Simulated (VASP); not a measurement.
# Ba2BeN2: the relaxed cell at several levels, part 4 of 5

Aim: relax Ba2BeN2 with several functionals and dispersion schemes, and compare the cells. The cell is invented: it takes the structure of a Materials Project entry for Ba2CaN2 (space group 164 there), with some of its atoms replaced by other elements, volume scaled by an estimate. It may not be a known or stable phase. LASPH is on for some levels and off for others; the table marks which.

VASP 6.6.1, plane waves and PAW; the level of theory is named at each step.

So far. Step 5 (Relaxation with LDA): It ends at 20.52 Å³/atom, -10.6 % from the start, with 0.00 GPa left. The conventional cell has a = 3.549 and c = 9.410 Å. Step 6 (Relaxation with PBEsol): It ends at 21.55 Å³/atom, -6.1 % from the start, with -0.01 GPa left. The conventional cell has a = 3.594 and c = 9.636 Å.

## (7) Relaxation with r2SCAN

This step: r2SCAN; plane waves and PAW (Ba_sv, N, Be); invented cell (VASP 6.6.1).

r2SCAN adds the kinetic-energy density, costs more than a GGA and is run with LASPH.

INCAR

```
SYSTEM = Ba2BeN2
PREC = Accurate
ENCUT = 560
EDIFF = 1E-06
NELM = 100
ISMEAR = -1
SIGMA = 0.05
LREAL = .FALSE.
ALGO = Normal
METAGGA = R2SCAN
LASPH = .TRUE.
NBANDS = 22
LORBIT = 11
LWAVE = .FALSE.
LCHARG = .FALSE.
KPAR = 2
IBRION = 2
NSW = 60
ISIF = 3
EDIFFG = -0.01
```

POSCAR

```
Ba2BeN2
1.0
    3.7047480489     -0.0000000085      0.0000000000
   -1.8523745435      3.2084063078      0.0000000000
    0.0000000000      0.0000000000      9.6556954976
Ba N Be
2 2 1
Direct
    0.6666666700      0.3333333300      0.2597388675
    0.3333333300      0.6666666700      0.7402611325
    0.6666666700      0.3333333300      0.6010582653
    0.3333333300      0.6666666700      0.3989417347
    0.0000000000      0.0000000000      0.5000000000
```

KPOINTS

```
Automatic mesh
0
Gamma
6 6 2
0 0 0
```

Potentials, in the order of the species: Ba_sv, N and Be (PBE family, release 64).

The run is started by

```
> mpirun -np 2 vasp_std
```

Numbers of over 12 decimals in the logs are rounded to 6 here.

What it wrote:

```text
[banner, memory and clock lines left out]
running    2 mpi-ranks, on    1 nodes
[...]
[... a notice as in an earlier step ...]

 LDA part: xc-table for (None), standard interpolation
 POSCAR, INCAR and KPOINTS ok, starting setup
[...]
entering main loop
       N       E                     dE             d eps       ncg     rms          rms(c)
DAV:   1     0.169359110183E+03    0.16936E+03   -0.15537E+04   616   0.140E+03
DAV:   2    -0.725388502455E+02   -0.24190E+03   -0.22755E+03   864   0.277E+02
DAV:   3    -0.918377311241E+02   -0.19299E+02   -0.18990E+02   884   0.848E+01
DAV:   4    -0.925666911015E+02   -0.72896E+00   -0.72741E+00   942   0.145E+01
[...]
DAV:  15    -0.743406039140E+02    0.29362E-04   -0.55420E-05   832   0.496E-02    0.484E-03
DAV:  16    -0.743406060311E+02   -0.21171E-05   -0.70321E-06   802   0.219E-02    0.394E-03
DAV:  17    -0.743406057069E+02    0.32414E-06   -0.57320E-07   562   0.588E-03
   1 F= -.74340606E+02 E0= -.74326679E+02  d E =-.743406E+02
[... from here on, the cycles between the ionic steps are left out ...]
   2 F= -.74356630E+02 E0= -.74343758E+02  d E =-.160245E-01
   3 F= -.74357447E+02 E0= -.74344786E+02  d E =-.168414E-01
   4 F= -.74367607E+02 E0= -.74355541E+02  d E =-.101598E-01
   5 F= -.74368010E+02 E0= -.74356050E+02  d E =-.105626E-01
   6 F= -.74368007E+02 E0= -.74356039E+02  d E =-.105601E-01
   7 F= -.74368115E+02 E0= -.74356097E+02  d E =-.107980E-03
   8 F= -.74368118E+02 E0= -.74356091E+02  d E =-.110844E-03
   9 F= -.74368229E+02 E0= -.74356189E+02  d E =-.111198E-03
  10 F= -.74368337E+02 E0= -.74356265E+02  d E =-.218889E-03
  11 F= -.74368419E+02 E0= -.74356348E+02  d E =-.821900E-04
  12 F= -.74368558E+02 E0= -.74356492E+02  d E =-.221334E-03
  13 F= -.74368576E+02 E0= -.74356510E+02  d E =-.238943E-03
  14 F= -.74368647E+02 E0= -.74356594E+02  d E =-.707546E-04
  15 F= -.74368789E+02 E0= -.74356774E+02  d E =-.212908E-03
  16 F= -.74368728E+02 E0= -.74356786E+02  d E =-.152456E-03
  17 F= -.74368818E+02 E0= -.74356826E+02  d E =-.242511E-03
  18 F= -.74368819E+02 E0= -.74356837E+02  d E =-.243161E-03
  19 F= -.74368819E+02 E0= -.74356832E+02  d E =-.243213E-03
  20 F= -.74368862E+02 E0= -.74356880E+02  d E =-.433303E-04
  21 F= -.74368899E+02 E0= -.74356925E+02  d E =-.800432E-04
[...]
reached required accuracy - stopping structural energy minimisation
```

Elapsed: 17 min, on 2 MPI ranks of Intel Xeon Platinum 8259CL at 2.50GHz (Skylake/Cascade Lake), shared host; peak memory 0.59 GiB.

Parts of OUTCAR (step 7):

```text
  Total        0.0005947      0.0005947     -0.0456214     -0.0000000      0.0000000     -0.0000000
  in kB        0.0083453      0.0083453     -0.6402436     -0.0000000      0.0000000     -0.0000000
  external PRESSURE =      -0.2078510 kB  Pullay stress =       0.0000000 kB

 POSITION                                       TOTAL-FORCE (eV/Angst)
 -----------------------------------------------------------------------------------
      1.81779      1.04950      2.60843         0.000000     -0.000000      0.007693
     -0.00000      2.09901      7.36522        -0.000000      0.000000     -0.007693
      1.81779      1.04950      5.99101        -0.000000      0.000000     -0.000070
     -0.00000      2.09901      3.98264         0.000000     -0.000000      0.000070
      0.00000     -0.00000      4.98683         0.000000     -0.000000      0.000000
 -----------------------------------------------------------------------------------
    total drift:                               -0.000000      0.000000      0.000000

  FREE ENERGIE OF THE ION-ELECTRON SYSTEM (eV)
  ---------------------------------------------------
  free  energy   TOTEN  =       -74.3688990715 eV

  energy  without entropy=      -74.3449511657  energy(sigma->0) =      -74.35692512

[... 2 parts as in an earlier step ...]

[... 2 further parts left out ...]
[key lines of the parts left out:]
E-fermi :   2.6888
```

Relaxation path:

```csv
step,energy less that of the first step (eV),largest force (eV/Å),pressure (GPa),volume (Å³)
1,0.0000,0.1145,-0.80,114.77
2,-0.0160,0.1491,0.31,112.88
3,-0.0168,0.2012,0.63,112.38
4,-0.0270,0.0260,0.20,112.65
5,-0.0274,0.0175,0.11,112.72
6,-0.0274,0.0119,0.11,112.71
7,-0.0275,0.0258,0.00,112.97
8,-0.0275,0.0280,-0.01,113.01
9,-0.0276,0.0175,0.00,113.11
10,-0.0277,0.0299,0.04,113.31
11,-0.0278,0.0266,0.01,113.42
12,-0.0280,0.0189,-0.08,113.74
13,-0.0280,0.0219,-0.11,113.88
14,-0.0280,0.0177,-0.09,113.91
15,-0.0282,0.0201,-0.04,113.98
16,-0.0281,0.0291,0.09,114.13
17,-0.0282,0.0231,0.00,114.02
18,-0.0282,0.0242,0.02,114.05
19,-0.0282,0.0241,0.02,114.04
20,-0.0283,0.0156,0.00,114.08
21,-0.0283,0.0077,-0.02,114.17
```

```csv
"conventional cell, symmetrised",before,after,change
a (Å),3.705,3.636,-1.9 %
b (Å),3.705,3.636,-1.9 %
c (Å),9.656,9.974,+3.3 %
volume (Å³/atom),22.95,22.83,-0.5 %
```

The atoms that moved most (Å, as changes of fractional coordinates times the final cell):

```csv
atom,dx,dy,dz,length
Ba1,0.000,0.000,0.018,0.018
Ba2,0.000,0.000,-0.018,0.018
```

The relaxed structure:

```cif
data_structure
_symmetry_space_group_name_H-M 'P 1'
_symmetry_Int_Tables_number 1
_cell_length_a 3.6356
_cell_length_b 3.6356
_cell_length_c 9.9737
_cell_angle_alpha 90.000
_cell_angle_beta 90.000
_cell_angle_gamma 120.000
_cell_volume 114.17
loop_
_atom_site_label
_atom_site_type_symbol
_atom_site_fract_x
_atom_site_fract_y
_atom_site_fract_z
_atom_site_occupancy
Ba1 Ba 0.66667 0.33333 0.26153 1
Ba2 Ba 0.33333 0.66667 0.73847 1
N3 N 0.66667 0.33333 0.60068 1
N4 N 0.33333 0.66667 0.39932 1
Be5 Be 0.00000 0.00000 0.50000 1
```

It ends at 22.83 Å³/atom, -0.5 % from the start, with -0.02 GPa left. The conventional cell has a = 3.636 and c = 9.974 Å.

## (8) Relaxation with PBE + D3(BJ)

This step: PBE with D3(BJ); plane waves and PAW (Ba_sv, N, Be); invented cell (VASP 6.6.1).

A dispersion term adds the long-range attraction that semilocal functionals lack. D3 with Becke-Johnson damping keeps a finite attraction at short range.

Edit INCAR of step 7 so:

```diff
@@ -9,4 +9,4 @@
 ALGO = Normal
-METAGGA = R2SCAN
-LASPH = .TRUE.
+GGA = PE
+IVDW = 12
 NBANDS = 22
```

POSCAR is that of step 7.

KPOINTS is that of step 7.

The run is started by

```
> mpirun -np 2 vasp_std
```

What it wrote:

```text
[... set-up lines as in an earlier step ...]
 entering main loop
       N       E                     dE             d eps       ncg     rms          rms(c)
[... 17 cycles as in an earlier step ...]
   1 F= -.23872101E+02 E0= -.23857107E+02  d E =-.238721E+02
[... from here on, the cycles between the ionic steps are left out ...]
   2 F= -.23898892E+02 E0= -.23885437E+02  d E =-.267910E-01
   3 F= -.23899058E+02 E0= -.23885515E+02  d E =-.269574E-01
   4 F= -.23912934E+02 E0= -.23900191E+02  d E =-.138763E-01
   5 F= -.23917091E+02 E0= -.23904790E+02  d E =-.180332E-01
   6 F= -.23917100E+02 E0= -.23904817E+02  d E =-.180422E-01
   7 F= -.23918234E+02 E0= -.23905891E+02  d E =-.113397E-02
   8 F= -.23919483E+02 E0= -.23907011E+02  d E =-.238213E-02
   9 F= -.23920024E+02 E0= -.23907546E+02  d E =-.541076E-03
  10 F= -.23921473E+02 E0= -.23908978E+02  d E =-.199036E-02
  11 F= -.23923572E+02 E0= -.23911035E+02  d E =-.408981E-02
  12 F= -.23924476E+02 E0= -.23911820E+02  d E =-.499379E-02
  13 F= -.23924671E+02 E0= -.23912056E+02  d E =-.518832E-02
  14 F= -.23925434E+02 E0= -.23912793E+02  d E =-.762687E-03
  15 F= -.23926939E+02 E0= -.23914222E+02  d E =-.226777E-02
  16 F= -.23926301E+02 E0= -.23913455E+02  d E =-.162983E-02
  17 F= -.23927278E+02 E0= -.23914508E+02  d E =-.260680E-02
  18 F= -.23927716E+02 E0= -.23915001E+02  d E =-.438563E-03
  19 F= -.23928180E+02 E0= -.23915586E+02  d E =-.902746E-03
  20 F= -.23928269E+02 E0= -.23915721E+02  d E =-.883729E-04
 trial-energy change:   -0.000088  1 .order   -0.000084   -0.000197    0.000029
 step:   0.7634(harm=  0.7536)  dis= 0.00068  next Energy=   -23.928270 (dE=-0.900E-04)
 reached required accuracy - stopping structural energy minimisation
```

It took 4.8 min on 2 MPI ranks; peak memory 0.57 GiB; 9.5 min of CPU time.

Parts of OUTCAR (step 8):

```text
 Edisp (eV)   -1.20538

 Edisp (eV)   -1.20822

  Total       0.01698     0.01698    -0.00193    -0.00000     0.00000    -0.00000
  in kB       0.25778     0.25778    -0.02928    -0.00000     0.00000    -0.00000
  external pressure =        0.16 kB  Pullay stress =        0.00 kB

 POSITION                                       TOTAL-FORCE (eV/Angst)
 -----------------------------------------------------------------------------------
      1.80168      1.04020      2.32932         0.000000     -0.000000     -0.008286
     -0.00000      2.08041      7.05859        -0.000000      0.000000      0.008286
      1.80168      1.04020      5.66356         0.000000     -0.000000     -0.005017
     -0.00000      2.08041      3.72435        -0.000000      0.000000      0.005017
     -0.00000      0.00000      4.69396        -0.000000      0.000000      0.000000
 -----------------------------------------------------------------------------------
    total drift:                               -0.000000      0.000000     -0.000000

  FREE ENERGIE OF THE ION-ELECTRON SYSTEM (eV)
  ---------------------------------------------------
  free  energy   TOTEN  =       -23.9282688030 eV

  energy  without entropy=      -23.9031732322  energy(sigma->0) =      -23.91572102

[... 2 parts as in an earlier step ...]

[... 2 further parts left out ...]
[key lines of the parts left out:]
E-fermi :   3.1435
```

It ends at 21.11 Å³/atom, -8.0 % from the start, with 0.02 GPa left. The conventional cell has a = 3.603 and c = 9.388 Å. Against plain PBE, the dispersion term moves a by -1.7 % and c by -4.0 %.

## (9) Relaxation with SCAN

This step: SCAN; plane waves and PAW (Ba_sv, N, Be); invented cell (VASP 6.6.1).

SCAN adds the kinetic-energy density; it is numerically more delicate than r2SCAN.

Edit INCAR of step 8 so:

```diff
@@ -9,4 +9,4 @@
 ALGO = Normal
-GGA = PE
-IVDW = 12
+METAGGA = SCAN
+LASPH = .TRUE.
 NBANDS = 22
```

POSCAR is that of step 8.

KPOINTS is that of step 8.

The run is started by

```
> mpirun -np 2 vasp_std
```

What it wrote:

```text
[... set-up lines as in an earlier step ...]
 entering main loop
       N       E                     dE             d eps       ncg     rms          rms(c)
DAV:   1     0.143862517713E+03    0.14386E+03   -0.15533E+04   616   0.140E+03
DAV:   2    -0.100353623250E+03   -0.24422E+03   -0.22977E+03   856   0.279E+02
DAV:   3    -0.119255734943E+03   -0.18902E+02   -0.18591E+02   876   0.842E+01
DAV:   4    -0.119836131254E+03   -0.58040E+00   -0.57936E+00   932   0.136E+01
[...]
DAV:  59    -0.101158974916E+03    0.22370E-06   -0.11512E-05   652   0.327E-02    0.165E-05
DAV:  60    -0.101158975029E+03   -0.11319E-06   -0.10477E-05   640   0.312E-02    0.473E-04
DAV:  61    -0.101158974837E+03    0.19204E-06   -0.96917E-06   646   0.300E-02
   1 F= -.10115897E+03 E0= -.10114473E+03  d E =-.101159E+03
[... from here on, the cycles between the ionic steps are left out ...]
   2 F= -.10117903E+03 E0= -.10116618E+03  d E =-.200508E-01
   3 F= -.10117949E+03 E0= -.10116652E+03  d E =-.205197E-01
   4 F= -.10119019E+03 E0= -.10117788E+03  d E =-.106918E-01
[...]
|     The electronic self-consistency was not achieved in the given           |
   5 F= -.10119315E+03 E0= -.10118127E+03  d E =-.136551E-01
[...]
hard stop encountered!  aborting job ...
[...]
|     The electronic self-consistency was not achieved in the given           |
[...]
soft stop encountered!  aborting job ...
   6 F= -.10119320E+03 E0= -.10118132E+03  d E =-.237597E-01
 deleting file STOPCAR
```

Run time: 42 min. Hardware: 2 MPI ranks; peak memory 0.59 GiB.

The run was stopped at its time limit, by a STOPCAR file.

By then 5 ionic steps had been finished.

More ranks or a longer limit would be the way on, or going on from the last geometry.

## (10) Relaxation with PBE + TS

This step: PBE with TS; plane waves and PAW (Ba_sv, N, Be); invented cell (VASP 6.6.1).

The Tkatchenko-Scheffler scheme scales free-atom polarisabilities by Hirshfeld volumes.

Edit INCAR of step 9 so:

```diff
@@ -9,4 +9,4 @@
 ALGO = Normal
-METAGGA = SCAN
-LASPH = .TRUE.
+GGA = PE
+IVDW = 20
 NBANDS = 22
```

POSCAR is that of step 9.

KPOINTS is that of step 9.

The run is started by

```
> mpirun -np 2 vasp_std
```

What it wrote:

```text
[... set-up lines as in an earlier step ...]
 entering main loop
       N       E                     dE             d eps       ncg     rms          rms(c)
[... 17 cycles as in an earlier step ...]
 augmentation electrons   32.012967
 total        electrons   32.012967
 augmentation electrons   95.186386
 total        electrons   95.186386
 augmentation electrons  -3.305935
 soft         electrons   35.318903
 total        electrons   32.012968
 translations:           2           2           1
   1 F= -.25646927E+02 E0= -.25631933E+02  d E =-.256469E+02
[... from here on, the cycles between the ionic steps are left out ...]
   2 F= -.25910385E+02 E0= -.25897128E+02  d E =-.263458E+00
   3 F= -.25921544E+02 E0= -.25908152E+02  d E =-.274617E+00
   4 F= -.26158110E+02 E0= -.26147123E+02  d E =-.236566E+00
   5 F= -.26256686E+02 E0= -.26251965E+02  d E =-.335143E+00
   6 F= -.26280317E+02 E0= -.26273204E+02  d E =-.358773E+00
   7 F= -.26312780E+02 E0= -.26303988E+02  d E =-.324626E-01
   8 F= -.26339414E+02 E0= -.26331443E+02  d E =-.590965E-01
   9 F= -.26338923E+02 E0= -.26331138E+02  d E =-.586056E-01
  10 F= -.26358153E+02 E0= -.26350239E+02  d E =-.192302E-01
  11 F= -.26371998E+02 E0= -.26363187E+02  d E =-.330753E-01
  12 F= -.26372145E+02 E0= -.26363366E+02  d E =-.332225E-01
  13 F= -.26371813E+02 E0= -.26362921E+02  d E =0.332061E-03
  14 F= -.26371709E+02 E0= -.26362809E+02  d E =0.436311E-03
  15 F= -.26371781E+02 E0= -.26362809E+02  d E =-.719450E-04
  16 F= -.26371776E+02 E0= -.26362818E+02  d E =-.666668E-04
  17 F= -.26371746E+02 E0= -.26362811E+02  d E =-.369511E-04
[...]
reached required accuracy - stopping structural energy minimisation
```

Wall time 5.2 min (2 MPI ranks); peak memory 0.56 GiB; 10 min of CPU time.

OUTCAR, selected parts (step 10):

```text
  Edisp (eV):   -3.96215

  Total      -0.00295    -0.00295    -0.00394     0.00000     0.00000    -0.00000
  in kB      -0.05062    -0.05062    -0.06778     0.00000     0.00000    -0.00000
  external pressure =       -0.06 kB  Pullay stress =        0.00 kB

 POSITION                                       TOTAL-FORCE (eV/Angst)
 -----------------------------------------------------------------------------------
      1.74474      1.00733      2.10618         0.000000     -0.000000     -0.003677
     -0.00000      2.01465      6.73550        -0.000000      0.000000      0.003677
      1.74474      1.00733      5.32047        -0.000000      0.000000      0.004442
     -0.00000      2.01465      3.52121         0.000000     -0.000000     -0.004442
     -0.00000      0.00000      4.42084         0.000000      0.000000      0.000000
 -----------------------------------------------------------------------------------
    total drift:                               -0.000000      0.000000     -0.000000

  FREE ENERGIE OF THE ION-ELECTRON SYSTEM (eV)
  ---------------------------------------------------
  free  energy   TOTEN  =       -26.3717459481 eV

  energy  without entropy=      -26.3538764911  energy(sigma->0) =      -26.36281122

[... 2 parts as in an earlier step ...]

[... 2 further parts left out ...]
[key lines of the parts left out:]
E-fermi :   3.9789
```

Plain TS starts from free neutral atoms, whose polarisability is far too large for alkali and alkaline-earth ions, so it can overbind such cells badly.

It ends at 18.65 Å³/atom, -18.8 % from the start, with -0.01 GPa left. The conventional cell has a = 3.489 and c = 8.842 Å. Against plain PBE, the dispersion term moves a by -4.8 % and c by -9.6 %.

[end of part 4 of 5]

[Lines on the potential files, build, host, timing and source positions are cut from VASP's logs without a mark.]

[Logs are printed without paths, hosts, clocks, repeated set-up lines and the standing remarks that a program may print on its own settings, such as how far it seeks lower states.]

[Hosts, paths, dates, database ids (printed as entryN), source tags and the programs' standing remarks are cut or masked in the printed files.]

[A measured line is paired with the nearest computed mode of its activity, which favours agreement.]

[In band tables of VASP the shares of atoms and orbitals are scaled to a sum of 1 inside the atoms' spheres.]
